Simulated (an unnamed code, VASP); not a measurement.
## SnS in two plane-wave programs

Wanted: the spread between two codes on one cell, functional and k mesh. Of the first pair: The structure shown is the start of the unnamed-code relaxation below; VASP solves that cell, so the two are compared at the walk's first step.

Calculated with the unnamed code; plane waves, with VASP 6.6.1 beside it; PBE with D3(BJ).

### 1. The starting structure

The structure is orthorhombic, space group Pnma (No. 62). Conventional cell: a = 11.149 Å, b = 3.999 Å, c = 4.307 Å, α = 90.00°, β = 90.00°, γ = 90.00°. S has 3 Sn at 2.64 to 2.69 Å nearest. Nearest to Sn lie 3 S at 2.64 to 2.69 Å. Farther neighbours and most contacts between anions are not listed.

### 2. The unnamed code: relaxation, PBE with D3(BJ)

The unnamed code runs on its PAW soft_1 files.

The two programs are compared at the cell with which this relaxation starts, whose forces are those of its first step.

Input file input.yaml:

```yaml
crystal:
  lattice:
    - [11.1488401255, 0.0, 0.0]
    - [0.0, 3.9989019525, 0.0]
    - [0.0, 0.0, 4.3072225265]
  atoms:
    - { symbol: S, position: [0.8529430377, 0.25, 0.4747735457] }
    - { symbol: S, position: [0.6470569623, 0.75, 0.9747735457] }
    - { symbol: S, position: [0.3529430377, 0.25, 0.0252264543] }
    - { symbol: S, position: [0.1470569623, 0.75, 0.5252264543] }
    - { symbol: Sn, position: [0.1182957888, 0.25, 0.1127861944] }
    - { symbol: Sn, position: [0.3817042112, 0.75, 0.6127861944] }
    - { symbol: Sn, position: [0.6182957888, 0.25, 0.3872138056] }
    - { symbol: Sn, position: [0.8817042112, 0.75, 0.8872138056] }
kpoints:
  mp_grid: { grid: [4, 16, 16] }
hamiltonian:
  xc: pbe
  dispersion: d3bj
  pseudopotentials: { kind: paw, paw: { folder: soft_1 } }
scf:
  occupations: { method: gaussian, width: 0.02 }
output:
  forces: true
  stress: true
  eigenvalues: true
relax:
  adjacent_minimum: "off"
  f_tol: 0.001
  max_steps: 60
  cell: { stress_tol: 0.01, fix: [c, angles] }
```

The run is started by

```bash
dft run input.yaml --threads 8 --pin off --max-ram 16384MiB --backend cpu --events-out ev --progress --plain --runs-dir out
```

Numbers of over 12 decimals in the logs are rounded to 6 here.

Log:

```text
Engine: dft, aarch64-unknown-linux-gnu
Pseudopotentials: kind: paw
Pseudopotential: S, paw, valence charge 6, recommended cutoff 420 eV (normal), soft_1/S.paw
Pseudopotential: Sn, paw, valence charge 14, recommended cutoff 420 eV (normal), soft_1/Sn.paw
Functional definition: PBE
  parameter kappa = 0.804
  parameter beta = 0.066725
  exchange = pbe_x(kappa = kappa, mu = beta*pi^2/3)
  correlation = pbe_c(beta = beta)
Crystal: 8 atoms, lattice volume = 192.029 Å³
Basis set: ecut = 420 eV, 3747 PW (Γ), exchange–correlation on 150×54×60 points (8 copies of the dense FFT grid, shifted against one another)
Bands: 48, of which v1, the nominal top of the filled ones, is band 40 counted from 1 (39 counted from 0)
Symmetry: 8 space group operations
Space group: Pnma (ITA 62), of the structure as read, at distance tolerance 5.8e-5 Å
k-points: 243 of 1024
Non-local potential: S, projectors of the file, l = 0: 2, l = 1: 2, l = 2: 1
Non-local potential: Sn, projectors of the file, l = 0: 2, l = 1: 2, l = 2: 2, l = 3: 1
PAW form: soft (Blöchl's): semilocal exchange-correlation on the pseudo side does not see the compensation charge
PAW one-centre angular grid: S, 110 points (default); XC on 64 Gauss nodes
PAW one-centre angular grid: Sn, 590 points (default); XC on 64 Gauss nodes
Initial density: superposition of atomic densities (chi_scale 0.1, normalization cell, long waves kept (reshape's long-wave potential 0.02 eV rms))
Initial wavefunctions: pseudopotential atomic-orbital guess
Functional: x = pbe(κ = 0.804, μ = 0.219515), c = pbe(β = 0.066725)
SCF iter   1: F=—  HF=-27711.980224 eV  |F-HF|=—  |Δ(HF+E_count)|=         —  Δρ=2.35e-2  dr2=1.26e0  ethr=3.10e-3  ⟨swp⟩=7.4  Hψ=49240  notcnv=0
preconditioner: auto → Resta (q_TF=auto, 2.358 Å⁻¹)  ε∞=3.2  [insulator: Δε(μ)=0.705 eV  Ē_g=16.345 eV  σ=0.020 eV  W_gap=1.00  n_scr=48 (ndim 8)  ℏωp=24.0 eV  f_vac=0.000  D(μ)=0.00/eV (n_scr^D=0)  ε∞_Penn≈3.2]
SCF iter   2: F=—  HF=-27711.736934 eV  |F-HF|=—  |Δ(HF+E_count)|=   2.43e-1  Δρ=1.20e-2  dr2=2.55e-1  ethr=1.58e-3  ⟨swp⟩=3.1  Hψ=24098  notcnv=0  defer=721
SCF iter   3: F=—  HF=-27711.727141 eV  |F-HF|=—  |Δ(HF+E_count)|=   9.79e-3  Δρ=3.12e-3  dr2=1.73e-2  ethr=3.18e-4  ⟨swp⟩=3.1  Hψ=21116  notcnv=0  defer=721
SCF iter   4: F=—  HF=-27711.731485 eV  |F-HF|=—  |Δ(HF+E_count)|=   4.34e-3  Δρ=4.91e-4  dr2=5.65e-4  ethr=2.16e-5  ⟨swp⟩=2.0  Hψ=15037  notcnv=0  defer=721
SCF iter   5: F=—  HF=-27711.731844 eV  |F-HF|=—  |Δ(HF+E_count)|=   3.58e-4  Δρ=2.04e-4  dr2=8.75e-5  ethr=7.07e-7  ⟨swp⟩=3.0  Hψ=21640  notcnv=0  defer=721
SCF iter   6: F=—  HF=-27711.731927 eV  |F-HF|=—  |Δ(HF+E_count)|=   8.31e-5  Δρ=4.90e-5  dr2=6.47e-6  ethr=1.09e-7  ⟨swp⟩=2.0  Hψ=16484  notcnv=0  defer=721
SCF iter   7: F=—  HF=-27711.731930 eV  |F-HF|=—  |Δ(HF+E_count)|=   3.64e-6  Δρ=8.47e-6  dr2=1.14e-7  ethr=8.08e-9  ⟨swp⟩=3.0  Hψ=20711  notcnv=0  defer=721
SCF iter   8: F=-27711.731930 eV  HF=-27711.731930 eV  |F-HF|=6.90e-9  |Δ(HF+E_count)|=   2.35e-7  Δρ=3.58e-6  dr2=2.59e-8  ethr=1.25e-10  ⟨swp⟩=13.0  Hψ=61083  notcnv=0
SCF 1 converged in 8 iterations: F = -27711.731930 eV  dr2 = 2.59e-8
  greatest PAW one-centre occupation: 0.992 electrons in one spin orbital (limit 2), on the Sn atom at site 7 (counted from 0), in its partial waves of l = 2
relax step   1: F+E_penalty+E_count = -27711.73193047 eV  Δ(F+E_penalty+E_count) = +0.000e0 eV  max|allowed force component| = 6.326e-2 eV/Å  Δτ_max = 0.0000 Å  P = -0.564 GPa  Ω = 192.029 Å³  fix = [c, alpha, beta, gamma]  reactions: c -0.881 GPa  (8 SCF iters, dr2 threshold 1.00e-7 eV, accepted)
[...]
relax step   4: F+E_penalty+E_count = -27711.73582537 eV  Δ(F+E_penalty+E_count) = -7.500e-4 eV  max|allowed force component| = 2.087e-3 eV/Å  Δτ_max = 0.0163 Å  P = -0.064 GPa  Ω = 190.826 Å³  energy of the carried Pulay correction = +1.076e-4 eV  fix = [c, alpha, beta, gamma]  reactions: c -0.245 GPa  (5 SCF iters, dr2 threshold 3.30e-8 eV, accepted)
[...]
relax step   5: F+E_penalty+E_count = -27711.73584985 eV  Δ(F+E_penalty+E_count) = -2.448e-5 eV  max|allowed force component| = 8.481e-4 eV/Å  Δτ_max = 0.0032 Å  P = -0.082 GPa  Ω = 190.909 Å³  energy of the carried Pulay correction = +1.001e-4 eV  fix = [c, alpha, beta, gamma]  reactions: c -0.241 GPa  (5 SCF iters, dr2 threshold 3.34e-9 eV, accepted)
[...]
relax step   6: F+E_penalty+E_count = -27711.73575170 eV  Δ(F+E_penalty+E_count) = +9.815e-5 eV  max|allowed force component| = 8.437e-4 eV/Å  Δτ_max = 0.0000 Å  P = -0.083 GPa  Ω = 190.909 Å³  fix = [c, alpha, beta, gamma]  reactions: c -0.241 GPa  stress off target by 3.59e-3 GPa on what of the cell is left free  SCF on the basis re-selected at this cell (its energy is not comparable with the rows above)  (5 SCF iters)
basis re-selected at this cell: Δ(F+E_penalty+E_count) = +9.815e-5 eV, ΔP = -0.000 GPa vs the last step (what re-selecting the basis moved, of the pressure what is left beyond the Pulay correction that the steps carried, after the strain that the cell walked since its last selection, with what the two solves' SCF thresholds leave and, on support functions, any second-order correction that the steps lacked; it is no m [...]
SCF converged after 5 iterations
Free energy (F): -27711.735752 eV
Harris-Foulkes:  -27711.735752 eV  (|F-HF|=0.00e0)
Internal energy: -27711.735752 eV  (E = F + TS)
E sigma→0 (E₀):  -27711.735752 eV
Fermi energy:    8.896852 eV
--- Per-component energies (eV) ---
  E_band       = -387.892698
  E_kinetic    = 1087.730511
  E_local      = -4889.805074  (includes V_loc(G=0)·N_el)
  E_nonlocal   = 718.923377
  E_hartree    = 2335.569293
  E_xc         = -858.728507
  E_vxc        = -650.590411  (∫ρ·V_xc dr)
  E_paw        = -19907.199394  (= ΣΔE_a)
  E_vpaw       = -1325.290853  (= ΣTr[D̂ρ^β])
  E_aug_tail   = 0.001172  (compensation charges beyond the density's cutoff)
  E_ewald      = -6195.461274
  E_disp       = -2.765856  (pairwise vdW)
  E_smearing   = -0.000000  (= −TS)
  E_closure    = -0.000000  (closes the sum)
  Σ components = -27711.735752   (vs F -27711.735752, Δ=0.00e0)
--- Forces (eV/Å), atoms counted from 1 ---
  atom   1  S     -0.00084375    -0.00000000    -0.00061461
  atom   2  S      0.00084375    -0.00000000    -0.00061461
  atom   3  S     -0.00084375     0.00000000     0.00061461
  atom   4  S      0.00084375     0.00000000     0.00061461
  atom   5  Sn     0.00030936    -0.00000000     0.00003274
  atom   6  Sn    -0.00030936    -0.00000000     0.00003274
  atom   7  Sn     0.00030936     0.00000000    -0.00003274
  atom   8  Sn    -0.00030936     0.00000000    -0.00003274
  max |Σ_I F_I| component: 1.08e-19 eV/Å
--- Stress (GPa, compression-positive) ---
       -0.003593       0.000000       0.000000
        0.000000      -0.003068      -0.000000
        0.000000      -0.000000      -0.240904
  P = ⅓ Tr σ = -0.0825 GPa (-0.825 kbar)
--- Band table (eV; the first three rows and the last of 243) ---
  k-point 0: bands = [... 36 lower, 6.6043, 7.3151, 7.6600, 7.8759, 9.4130, 11.5430, 11.5750, 11.5911, ... 4 higher]
  k-point 1: bands = [... 36 lower, 6.6117, 7.4054, 7.6098, 7.8899, 9.4234, 11.3597, 11.5813, 11.6209, ... 4 higher]
  k-point 2: bands = [... 36 lower, 6.6310, 7.4849, 7.6394, 7.9038, 9.4759, 10.9378, 11.6263, 11.7442, ... 4 higher]
  k-point 242: bands = [... 36 lower, 6.8121, 6.8121, 6.8121, 6.8121, 11.1209, 11.1209, 11.1209, 11.1209, ... 4 higher]
--- Relaxed structure (5 steps of the walk, 5 accepted, 1 SCFs on fresh bases) ---
  F+E_penalty+E_count = -27711.73575170 eV   max|allowed force component| = 8.437e-4 eV/Å   (the final SCF, on the basis selected at the relaxed cell)
  cell:  # Å, volume = 190.9088 Å³
    - [11.124180, 0, 0]
    - [0, 3.984379, 0]
    - [0, 0, 4.3072225265]
  atoms:
    - { symbol: S, position: [0.853093, 0.250000, 0.474246] }
    - { symbol: S, position: [0.646907, 0.750000, 0.974246] }
    - { symbol: S, position: [0.353093, 0.250000, 0.025754] }
    - { symbol: S, position: [0.146907, 0.750000, 0.525754] }
    - { symbol: Sn, position: [0.117875, 0.250000, 0.117863] }
    - { symbol: Sn, position: [0.382125, 0.750000, 0.617863] }
    - { symbol: Sn, position: [0.617875, 0.250000, 0.382137] }
    - { symbol: Sn, position: [0.882125, 0.750000, 0.882137] }
```

Elapsed: 91 s, on 8 threads of Arm Neoverse V2, shared host; peak memory 1.8 GiB.

### 3. VASP: single point, PBE with D3(BJ), start cell, pair 1

The same cell, functional, mesh and smearing now go to VASP, with its own data sets.

Lines of VASP's logs that name or quote its potential files are left out.

Input file INCAR:

```
SYSTEM = SnS
PREC = Accurate
ENCUT = 400
EDIFF = 1E-06
NELM = 120
ISMEAR = 0
SIGMA = 0.02
LREAL = .FALSE.
ALGO = Normal
GGA = PE
IVDW = 12
NBANDS = 49
LORBIT = 11
LWAVE = .FALSE.
LCHARG = .FALSE.
ISIF = 2
LASPH = .TRUE.
GGA_COMPAT = .FALSE.
EFERMI = MIDGAP
KPAR = 2
```

Input file POSCAR:

```
SnS
1.0
   11.1488400000      0.0000000000      0.0000000000
    0.0000000000      3.9989020000      0.0000000000
    0.0000000000      0.0000000000      4.3072230000
S Sn
4 4
Direct
    0.8529430865      0.2499998750      0.4747734213
    0.6470570032      0.7499998750      0.9747735374
    0.3529430865      0.2499998750      0.0252264626
    0.1470570032      0.7499998750      0.5252263465
    0.1182958048      0.2499998750      0.1127861269
    0.3817041952      0.7499998750      0.6127862430
    0.6182958048      0.2499998750      0.3872137570
    0.8817041952      0.7499998750      0.8872136409
```

Input file KPOINTS:

```
Automatic mesh
0
Gamma
4 16 16
0 0 0
```

Potentials, in the order of the species: S and Sn_d (PBE family, release 64).

The run is started by

```bash
mpirun -np 2 vasp_std
```

Log:

```text
[banner, memory and clock lines left out]
running    2 mpi-ranks, on    1 nodes
 distrk:  each k-point on    1 cores,    2 groups
 distr:  one band on    1 cores,    1 groups

 POSCAR found type information on POSCAR S Sn
 POSCAR found :  2 types and       8 ions
 LDA part: xc-table for (Slater+PW92), standard interpolation
 POSCAR, INCAR and KPOINTS ok, starting setup
 FFT: planning ... GRIDC
 FFT: planning ... GRID_SOFT
 FFT: planning ... GRID
 WAVECAR not read
 entering main loop
       N       E                     dE             d eps       ncg     rms          rms(c)
DAV:   1     0.822488545596E+03    0.82249E+03   -0.32262E+04 25303   0.188E+03
DAV:   2     0.106586378783E+03   -0.71590E+03   -0.69396E+03 23934   0.552E+02
DAV:   3    -0.272751823427E+02   -0.13386E+03   -0.12767E+03 28824   0.196E+02
DAV:   4    -0.363428335820E+02   -0.90677E+01   -0.89235E+01 28198   0.525E+01
DAV:   5    -0.366995829094E+02   -0.35675E+00   -0.35599E+00 29361   0.107E+01    0.116E+01
DAV:   6    -0.353783438627E+02    0.13212E+01   -0.28516E+00 33160   0.809E+00    0.777E+00
DAV:   7    -0.353948635060E+02   -0.16520E-01   -0.98682E-01 31014   0.341E+00    0.282E+00
DAV:   8    -0.353859546931E+02    0.89088E-02   -0.10755E-01 32111   0.200E+00    0.467E-01
DAV:   9    -0.353859153813E+02    0.39312E-04   -0.14002E-02 30120   0.722E-01    0.150E-01
DAV:  10    -0.353861057670E+02   -0.19039E-03   -0.11929E-03 30093   0.166E-01    0.101E-01
DAV:  11    -0.353862234116E+02   -0.11764E-03   -0.41361E-04 32661   0.111E-01    0.303E-02
DAV:  12    -0.353862042256E+02    0.19186E-04   -0.83973E-05 31338   0.477E-02    0.122E-02
DAV:  13    -0.353862068687E+02   -0.26432E-05   -0.10388E-05 23562   0.140E-02    0.514E-03
DAV:  14    -0.353862070371E+02   -0.16833E-06   -0.77737E-07 17202   0.604E-03
   1 F= -.38134903E+02 E0= -.38134903E+02  d E =-.855480-119
```

(Part 1 of 2 ends here.)

[Lines on the potential files, build, host, timing and source positions are cut from VASP's logs without a mark.]

[Logs are printed without paths, hosts, clocks, repeated set-up lines and the standing remarks that a program may print on its own settings, such as how far it seeks lower states.]

[Hosts, paths, dates, database ids (printed as entryN), source tags and the programs' standing remarks are cut or masked in the printed files.]

[VASP runs that did not converge can be left out without a line of their own.]
